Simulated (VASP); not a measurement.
A run of VASP 6.6.1:

Contents of INCAR:

```
PREC = Accurate ; ENCUT = 520
EDIFF = 1E-7 ; ISMEAR = -1
SIGMA = 0.03 ; LREAL = F
LASPH = T ; NELM = 100
ALGO = Normal ; ISIF = 2
LWAVE = F ; LCHARG = T
GGA = PE ; LELF = T
LVHAR = T ; NBANDS = 13
```

File KPOINTS:

```
Automatic mesh
0
Gamma
  14 14 14
```

POSCAR

```
BePd
1.0
    2.7653128214      0.0000000000      0.0000000000
    0.0000000000      2.7653128214      0.0000000000
    0.0000000000      0.0000000000      2.7653128214
Be Pd
1 1
Direct
    0.0000000000      0.0000000000      0.0000000000
    0.5000000000      0.5000000000      0.5000000000
```

Potentials or basis: VASP PAW PBE potentials, release 64 (Be, Pd).

Command:

```sh
$ cat potpaw_PBE.64/Be/POTCAR potpaw_PBE.64/Pd/POTCAR > POTCAR
$ mpirun -np 1 vasp_std > vasp.out
```

Hardware: 1 thread of Intel(R) Xeon(R) Platinum 8488C (Sapphire Rapids), on a shared host.

Task: How long does it take, and how much memory?

Result: Wall time 17 s on 1 thread of Intel(R) Xeon(R) Platinum 8488C (Sapphire Rapids), on a shared host, peak memory 0.16 GiB. Counts: scf iterations 14, k points 120.
